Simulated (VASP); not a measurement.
# VCr3 (Fm-3m) in VASP: a series of runs, part 2 of 3

VASP 6.6.1.

### Step 4. Single point, PBEsol, collinear spin, ferrimagnetic start

This run uses another cell than the first one, of 12.20 Å³/atom, 1.083 times its volume.

Input file INCAR:

```
PREC = Accurate
ENCUT = 520
EDIFF = 1E-6
ISMEAR = -1
SIGMA = 0.1
LREAL = F
LASPH = T
NELM = 150
ALGO = Normal
ISIF = 2
LWAVE = F
LCHARG = F
ISPIN = 2
MAGMOM = 2 -3.9 3.9 -3.9
LORBIT = 11
LMAXMIX = 4
GGA = PS
NBANDS = 36
```

Input file KPOINTS:

```
regular mesh
0
Gamma
  7 7 7
```

Input file POSCAR:

```
VCr3
1.0
    0.0000000000      2.9003106358      2.9003106358
    2.9003106358      0.0000000000      2.9003106358
    2.9003106358      2.9003106358      0.0000000000
V Cr
1 3
Direct
    0.5000000000      0.5000000000      0.5000000000
    0.7500000000      0.7500000000      0.7500000000
    0.2500000000      0.2500000000      0.2500000000
    0.0000000000      0.0000000000      0.0000000000
```

Potentials or basis: VASP PAW PBE potentials, release 64 (V_sv, Cr_pv).

On the command line:

```sh
$ cat potpaw_PBE.64/V_sv/POTCAR potpaw_PBE.64/Cr_pv/POTCAR > POTCAR
$ mpirun -np 1 vasp_std > vasp.out
```

OUTCAR:

```text
PREC = Accurate
   ENCUT = 520
   EDIFF = 1E-6
   ISMEAR = -1
   LREAL = F
   LASPH = T
   NELM = 150
   ISIF = 2
   ISPIN = 2
   LORBIT = 11
   GGA = PS

 ion  position               nearest neighbor table
   1  0.500  0.500  0.500-   3 2.51   3 2.51   3 2.51   2 2.51   2 2.51   2 2.51   3 2.51   2 2.51
                             4 2.90   4 2.90   4 2.90   4 2.90   4 2.90   4 2.90
   2  0.750  0.750  0.750-   1 2.51   1 2.51   1 2.51   4 2.51   4 2.51   4 2.51   4 2.51   1 2.51
                             3 2.90   3 2.90   3 2.90   3 2.90   3 2.90   3 2.90
   3  0.250  0.250  0.250-   4 2.51   4 2.51   4 2.51   1 2.51   1 2.51   1 2.51   4 2.51   1 2.51
                             2 2.90   2 2.90   2 2.90   2 2.90   2 2.90   2 2.90
   4  0.000  0.000  0.000-   2 2.51   2 2.51   2 2.51   3 2.51   3 2.51   3 2.51   3 2.51   2 2.51
                             1 2.90   1 2.90   1 2.90   1 2.90   1 2.90   1 2.90

  LATTYP: Found a face centered cubic cell.
 ALAT       =     5.8006212716

  Lattice vectors:

 A1 = (   0.0000000000,   2.9003106358,   2.9003106358)
 A2 = (   2.9003106358,   0.0000000000,   2.9003106358)
 A3 = (   2.9003106358,   2.9003106358,   0.0000000000)

Analysis of symmetry for initial positions (statically):
=====================================================================
 Subroutine PRICEL returns:
 Original cell was already a primitive cell.

 Routine SETGRP: Setting up the symmetry group for a
 face centered cubic supercell.

 Subroutine GETGRP returns: Found 48 space group operations
 (whereof 48 operations were pure point group operations)
 out of a pool of 48 trial point group operations.

The static configuration has the point symmetry O_h .

Analysis of symmetry for dynamics (positions and initial velocities):
=====================================================================
 Subroutine PRICEL returns:
 Original cell was already a primitive cell.

 Routine SETGRP: Setting up the symmetry group for a
 face centered cubic supercell.

 Subroutine GETGRP returns: Found 48 space group operations
 (whereof 48 operations were pure point group operations)
 out of a pool of 48 trial point group operations.

The dynamic configuration has the point symmetry O_h .

Analysis of structural, dynamic, and magnetic symmetry:
=====================================================================
 Subroutine PRICEL returns:
 Original cell was already a primitive cell.

 Routine SETGRP: Setting up the symmetry group for a
 face centered cubic supercell.

 Subroutine GETGRP returns: Found 24 space group operations
 (whereof 24 operations were pure point group operations)
 out of a pool of 48 trial point group operations.

The overall configuration has the point symmetry T_d .

 Subroutine INISYM returns: Found 24 space group operations
 (whereof 24 operations are pure point group operations),
 and found     1 'primitive' translations

----------------------------------------------------------------------------------------

                                     Primitive cell

  volume of cell :      48.7937

  direct lattice vectors                    reciprocal lattice vectors
     0.000000000  2.900310636  2.900310636    -0.172395327  0.172395327  0.172395327
     2.900310636  0.000000000  2.900310636     0.172395327 -0.172395327  0.172395327
     2.900310636  2.900310636  0.000000000     0.172395327  0.172395327 -0.172395327

  length of vectors
[... 84 lines left out ...]
   NSW    =      0    number of steps for IOM
   IBRION =     -1    ionic relax: 0-MD 1-quasi-New 2-CG
   NFREE  =      0    steps in history (QN), initial steepest desc. (CG)
   ISIF   =      2    stress and relaxation
   ISYM   =      2    0-nonsym 1-usesym 2-fastsym
   POTIM  = 0.5000    time-step for ionic-motion
   TEBEG  =    0.0;   TEEND  =   0.0 temperature during run
   PSTRESS=    0.0 pullay stress
   NELECT =      49.0000    total number of electrons
   NUPDOWN=      -1.0000    fix difference up-down
   EMIN   =  10.00;   EMAX   =-10.00  energy-range for DOS
   EFERMI =   0.00;   METHOD = LEGACY
   ISMEAR =    -1;   SIGMA  =   0.10  broadening in eV -4-tet -1-fermi 0-gaus
   EFERMI_NEDOS =   21; number of points for ismear=-14 and -15
   IALGO  =     38    algorithm
   IMIX   =      4    mixing-type and parameters
     AMIX     =   0.40;   BMIX     =  1.00
     AMIX_MAG =   1.60;   BMIX_MAG =  1.00
  volume/ion in A,a.u.               =      12.20        82.32
  Fermi-wavevector in a.u.,A,eV,Ry     =   1.639403  3.098022 36.567584  2.687642
  Thomas-Fermi vector in A             =   2.730214
   LORBIT       =     11    0 simple, 1 ext, 2 COOP (PROOUT), +10 PAW based schemes
   GGA     = PS    functional components
   LHFCALC =     F    Hartree Fock is set to
   AEXX    =    0.0000 exact exchange contribution
   IVDW    =     0    specifies the selected vdW correction
   LEPSILON=     F    determine dielectric tensor
   LRPA    =     F    only Hartree local field effects (RPA)
 spin polarized calculation
  energy-cutoff  :      520.00
  volume of cell :       48.79
 maximum number of plane-waves:      1363
   NGX = 15   NGY = 15   NGZ = 15

 number of electron      49.0000028 magnetization      -0.1183520

 number of electron      49.0000031 magnetization       0.0003024

 Free energy of the ion-electron system (eV)
  ---------------------------------------------------
  ext. energy  EPLUGINS =         0.00000000
  ---------------------------------------------------
  free energy    TOTEN  =       -40.54171807 eV

  energy without entropy =      -40.45707441  energy(sigma->0) =      -40.49939624

 E-fermi :  10.1455     XC(G=0): -13.5424

 val. band max:       10.1392303836   @ k =   0.4286   0.2857   0.0000
 cond. band min:      10.2267656993   @ k =  -0.4286   0.4286   0.0000
 fundamental gap:      0.0875353157
 Fermi energy:        10.1455274374

 spin component 1

 k-point     1 :       0.0000    0.0000    0.0000
  band No.  band energies     occupation
      1     -53.4514      1.00000
      2     -32.7515      1.00000
      3     -32.7515      1.00000
      4     -32.7515      1.00000
      5     -32.5515      1.00000
      6     -32.5515      1.00000
[... 769 lines left out ...]
     35      13.2408      0.00000
     36      13.5202      0.00000
 Fermi energy:        10.1455274374

 spin component 2

 k-point     1 :       0.0000    0.0000    0.0000
  band No.  band energies     occupation
      1     -53.4524      1.00000
      2     -32.7520      1.00000
      3     -32.7520      1.00000
      4     -32.7520      1.00000
      5     -32.5503      1.00000
      6     -32.5503      1.00000
[... 769 lines left out ...]
     35      13.2412      0.00000
     36      13.5197      0.00000

------------------------ aborting loop because EDIFF is reached ----------------------------------------

  FORCE on cell =-STRESS in cart. coord.  units (eV):
  Direction    XX          YY          ZZ          XY          YZ          ZX
  --------------------------------------------------------------------------------------
  -------------------------------------------------------------------------------------
  Total       -4.1137817     -4.1137817     -4.1137817     -0.0000000     -0.0000000      0.0000000
  in kB     -135.0791376   -135.0791376   -135.0791376     -0.0000000     -0.0000000      0.0000000
  external PRESSURE =    -135.0791376 kB  Pullay stress =       0.0000000 kB

 VOLUME and BASIS-vectors are now :
 -----------------------------------------------------------------------------
  energy-cutoff  :      520.00
  volume of cell :       48.79
      direct lattice vectors                 reciprocal lattice vectors
     0.000000000  2.900310636  2.900310636    -0.172395327  0.172395327  0.172395327
     2.900310636  0.000000000  2.900310636     0.172395327 -0.172395327  0.172395327
     2.900310636  2.900310636  0.000000000     0.172395327  0.172395327 -0.172395327

 POSITION                                       TOTAL-FORCE (eV/Angst)
 -----------------------------------------------------------------------------------
      2.90031      2.90031      2.90031        -0.000000     -0.000000     -0.000000
      4.35047      4.35047      4.35047        -0.000000     -0.000000     -0.000000
      1.45016      1.45016      1.45016         0.000000      0.000000      0.000000
      0.00000      0.00000      0.00000         0.000000     -0.000000     -0.000000
 -----------------------------------------------------------------------------------
    total drift:                                0.000000      0.000000      0.000000

  FREE ENERGIE OF THE ION-ELECTRON SYSTEM (eV)
  ---------------------------------------------------
  free  energy   TOTEN  =       -40.5417180690 eV

  energy  without entropy=      -40.4570744090  energy(sigma->0) =      -40.49939624

 total charge

# of ion       s       p       d       tot
------------------------------------------
    1        2.349   6.263   3.098  11.710
    2        0.419   6.370   4.204  10.994
    3        0.419   6.370   4.204  10.994
    4        0.422   6.388   4.153  10.962
--------------------------------------------------
tot          3.610  25.392  15.659  44.661

 magnetization (x)

# of ion       s       p       d       tot
------------------------------------------
    1       -0.000  -0.000  -0.001  -0.001
    2        0.000  -0.000   0.001   0.001
    3        0.000   0.000   0.001   0.001
    4       -0.000  -0.000  -0.001  -0.001
--------------------------------------------------
tot         -0.000  -0.000   0.000   0.000
```

OSZICAR:

```text
N       E                     dE             d eps       ncg     rms          rms(c)
DAV:   1     0.645096549666E+03    0.64510E+03   -0.26900E+04  2888   0.165E+03
DAV:   2    -0.991657159801E+01   -0.65501E+03   -0.63257E+03  2892   0.529E+02
DAV:   3    -0.418257692871E+02   -0.31909E+02   -0.30248E+02  3116   0.137E+02
[... 14 lines left out ...]
DAV:  18    -0.405416246636E+02   -0.16252E-03   -0.87521E-04  3576   0.275E-01    0.409E-02
DAV:  19    -0.405416945260E+02   -0.69862E-04   -0.51456E-04  3764   0.214E-01    0.246E-02
DAV:  20    -0.405417133237E+02   -0.18798E-04   -0.26481E-04  3944   0.144E-01    0.795E-03
DAV:  21    -0.405417179364E+02   -0.46127E-05   -0.39451E-05  3028   0.519E-02    0.710E-03
DAV:  22    -0.405417180690E+02   -0.13256E-06   -0.17260E-06  2228   0.166E-02
   1 F= -.40541718E+02 E0= -.40499396E+02  d E =-.846437E-01  mag=     0.0001
```

stdout:

```text
POSCAR found type information on POSCAR V Cr
 POSCAR found :  2 types and       4 ions
 scaLAPACK will be used
 -----------------------------------------------------------------------------
|                                                                             |
|                                                                             |
|     You enforced a specific xc type in the INCAR file but a different       |
|     I HOPE YOU KNOW WHAT YOU ARE DOING!                                     |
|                                                                             |
 -----------------------------------------------------------------------------

 LDA part: xc-table for (Slater+PW92), standard interpolation
 POSCAR, INCAR and KPOINTS ok, starting setup
 FFT: planning ... GRIDC
 FFT: planning ... GRID_SOFT
 FFT: planning ... GRID
 WAVECAR not read
 entering main loop
```

Wall time 3.1 min (1 thread of Oxide Virtual Turin-like, shared host); peak memory 0.2 GiB.

What came out:

```yaml
Free_energy: -40.5417 eV
Pressure: -13.5 GPa
Net_moment: 0.00 μB per cell
Valence_electrons_inside_the_program's_atomic_spheres: V 11.71; Cr 10.99, 10.96
```

Levels at points of the mesh, in eV from the Fermi level:
Spin up:
| k point | band 21 | band 22 | band 23 | band 24 | band 25 | band 26 | band 27 | band 28 | band 29 | band 30 |
| --- | --- | --- | --- | --- | --- | --- | --- | --- | --- | --- |
| (0.00, 0.00, 0.00) | -1.85 | -1.85 | -0.42 | -0.42 | -0.42 | 1.37 | 1.37 | 1.72 | 1.72 | 2.38 |
Spin down:
| k point | band 23 | band 24 | band 25 | band 26 | band 27 | band 28 |
| --- | --- | --- | --- | --- | --- | --- |
| (0.00, 0.00, 0.00) | -0.42 | -0.42 | -0.42 | 1.37 | 1.37 | 1.72 |

Caveat: the starting moments collapsed, and a magnetic state may lie lower; the PAW data sets were made with another functional, which shifts forces and pressure a little.

### Step 5. Single point, PBEsol, collinear spin, ferrimagnetic start

This run uses another cell than the first one, of 12.67 Å³/atom, 1.125 times its volume.

Input file INCAR:

```
  PREC = Accurate
  ENCUT = 520
  EDIFF = 1E-7
  ISMEAR = -1
  SIGMA = 0.1
  LREAL = F
  LASPH = T
  NELM = 150
  ALGO = Normal
  ISIF = 2
  LWAVE = F
  LCHARG = F
  ISPIN = 2
  MAGMOM = 2 -3.9 3.9 -3.9
  LORBIT = 11
  LMAXMIX = 4
  GGA = PS
  NBANDS = 36
```

KPOINTS is that of step 4.

Input file POSCAR:

```
VCr3
1.0
    0.0000000000      2.9370273264      2.9370273264
    2.9370273264      0.0000000000      2.9370273264
    2.9370273264      2.9370273264      0.0000000000
V Cr
1 3
Direct
    0.5000000000      0.5000000000      0.5000000000
    0.7500000000      0.7500000000      0.7500000000
    0.2500000000      0.2500000000      0.2500000000
    0.0000000000      0.0000000000      0.0000000000
```

Potentials or basis: VASP PAW PBE potentials, release 64 (V_sv, Cr_pv).

On the command line:

```sh
$ cat potpaw_PBE.64/V_sv/POTCAR potpaw_PBE.64/Cr_pv/POTCAR > POTCAR
$ mpirun -np 1 vasp_std > vasp.out
```

OUTCAR:

```text
PREC = Accurate
   ENCUT = 520
   EDIFF = 1E-7
   ISMEAR = -1
   LREAL = F
   LASPH = T
   NELM = 150
   ISIF = 2
   ISPIN = 2
   LORBIT = 11
   GGA = PS

 ion  position               nearest neighbor table
   1  0.500  0.500  0.500-   2 2.54   3 2.54   3 2.54   3 2.54   3 2.54   2 2.54   2 2.54   2 2.54
                             4 2.94   4 2.94   4 2.94   4 2.94   4 2.94   4 2.94
   2  0.750  0.750  0.750-   1 2.54   4 2.54   1 2.54   1 2.54   1 2.54   4 2.54   4 2.54   4 2.54
                             3 2.94   3 2.94   3 2.94   3 2.94   3 2.94   3 2.94
   3  0.250  0.250  0.250-   1 2.54   4 2.54   4 2.54   4 2.54   4 2.54   1 2.54   1 2.54   1 2.54
                             2 2.94   2 2.94   2 2.94   2 2.94   2 2.94   2 2.94
   4  0.000  0.000  0.000-   2 2.54   3 2.54   2 2.54   2 2.54   2 2.54   3 2.54   3 2.54   3 2.54
                             1 2.94   1 2.94   1 2.94   1 2.94   1 2.94   1 2.94

  LATTYP: Found a face centered cubic cell.
 ALAT       =     5.8740546528

  Lattice vectors:

 A1 = (   0.0000000000,   2.9370273264,   2.9370273264)
 A2 = (   2.9370273264,   0.0000000000,   2.9370273264)
 A3 = (   2.9370273264,   2.9370273264,   0.0000000000)

Analysis of symmetry for initial positions (statically):
=====================================================================
 Subroutine PRICEL returns:
 Original cell was already a primitive cell.

 Routine SETGRP: Setting up the symmetry group for a
 face centered cubic supercell.

 Subroutine GETGRP returns: Found 48 space group operations
 (whereof 48 operations were pure point group operations)
 out of a pool of 48 trial point group operations.

The static configuration has the point symmetry O_h .

Analysis of symmetry for dynamics (positions and initial velocities):
=====================================================================
 Subroutine PRICEL returns:
 Original cell was already a primitive cell.

 Routine SETGRP: Setting up the symmetry group for a
 face centered cubic supercell.

 Subroutine GETGRP returns: Found 48 space group operations
 (whereof 48 operations were pure point group operations)
[... 167 lines left out ...]
 cond. band min:       9.7238124713   @ k =  -0.4286   0.4286   0.0000
 fundamental gap:      0.1211931722
 Fermi energy:         9.6370574077

 spin component 1

 k-point     1 :       0.0000    0.0000    0.0000
  band No.  band energies     occupation
      1     -54.0092      1.00000
      2     -33.2521      1.00000
      3     -33.2521      1.00000
      4     -33.2521      1.00000
      5     -33.0608      1.00000
      6     -33.0608      1.00000
[... 769 lines left out ...]
     35      12.5819      0.00000
     36      12.8460      0.00000
 Fermi energy:         9.6370574077

 spin component 2

 k-point     1 :       0.0000    0.0000    0.0000
  band No.  band energies     occupation
      1     -54.0091      1.00000
      2     -33.2520      1.00000
      3     -33.2520      1.00000
      4     -33.2520      1.00000
      5     -33.0610      1.00000
      6     -33.0610      1.00000
[... 769 lines left out ...]
     35      12.5819      0.00000
     36      12.8461      0.00000

------------------------ aborting loop because EDIFF is reached ----------------------------------------

  FORCE on cell =-STRESS in cart. coord.  units (eV):
  Direction    XX          YY          ZZ          XY          YZ          ZX
  --------------------------------------------------------------------------------------
  -------------------------------------------------------------------------------------
  Total       -6.4950171     -6.4950171     -6.4950171      0.0000000      0.0000000      0.0000000
  in kB     -205.3699625   -205.3699625   -205.3699625      0.0000000      0.0000000      0.0000000
  external PRESSURE =    -205.3699625 kB  Pullay stress =       0.0000000 kB

 VOLUME and BASIS-vectors are now :
 -----------------------------------------------------------------------------
  energy-cutoff  :      520.00
  volume of cell :       50.67
      direct lattice vectors                 reciprocal lattice vectors
     0.000000000  2.937027326  2.937027326    -0.170240159  0.170240159  0.170240159
     2.937027326  0.000000000  2.937027326     0.170240159 -0.170240159  0.170240159
     2.937027326  2.937027326  0.000000000     0.170240159  0.170240159 -0.170240159

 POSITION                                       TOTAL-FORCE (eV/Angst)
 -----------------------------------------------------------------------------------
      2.93703      2.93703      2.93703        -0.000000     -0.000000     -0.000000
      4.40554      4.40554      4.40554         0.000000      0.000000      0.000000
      1.46851      1.46851      1.46851        -0.000000      0.000000      0.000000
      0.00000      0.00000      0.00000        -0.000000     -0.000000     -0.000000
 -----------------------------------------------------------------------------------
    total drift:                                0.000000      0.000000      0.000000

  FREE ENERGIE OF THE ION-ELECTRON SYSTEM (eV)
  ---------------------------------------------------
  free  energy   TOTEN  =       -40.3415758875 eV

  energy  without entropy=      -40.2544040572  energy(sigma->0) =      -40.29798997

 total charge

# of ion       s       p       d       tot
------------------------------------------
    1        2.338   6.247   3.055  11.640
    2        0.407   6.349   4.164  10.920
    3        0.407   6.349   4.164  10.920
    4        0.409   6.365   4.114  10.888
--------------------------------------------------
tot          3.560  25.311  15.497  44.368

 magnetization (x)

# of ion       s       p       d       tot
------------------------------------------
    1        0.000  -0.000   0.000   0.000
    2       -0.000  -0.000  -0.000  -0.000
    3       -0.000  -0.000  -0.000  -0.000
    4        0.000   0.000   0.000   0.000
--------------------------------------------------
tot         -0.000   0.000  -0.000  -0.000
```

Run time: 3.7 min. Hardware: 1 thread of Oxide Virtual Turin-like, shared host; peak memory 0.2 GiB.

What came out:

* Free energy: -40.3416 eV
* Pressure: -20.5 GPa
* Net moment: 0.00 μB per cell
* Valence electrons inside the program's atomic spheres: V 11.64; Cr 10.92, 10.89

Caveat: the starting moments collapsed, and a magnetic state may lie lower; the PAW data sets were made with another functional, which shifts forces and pressure a little.

(Part 2 of 3 ends here.)
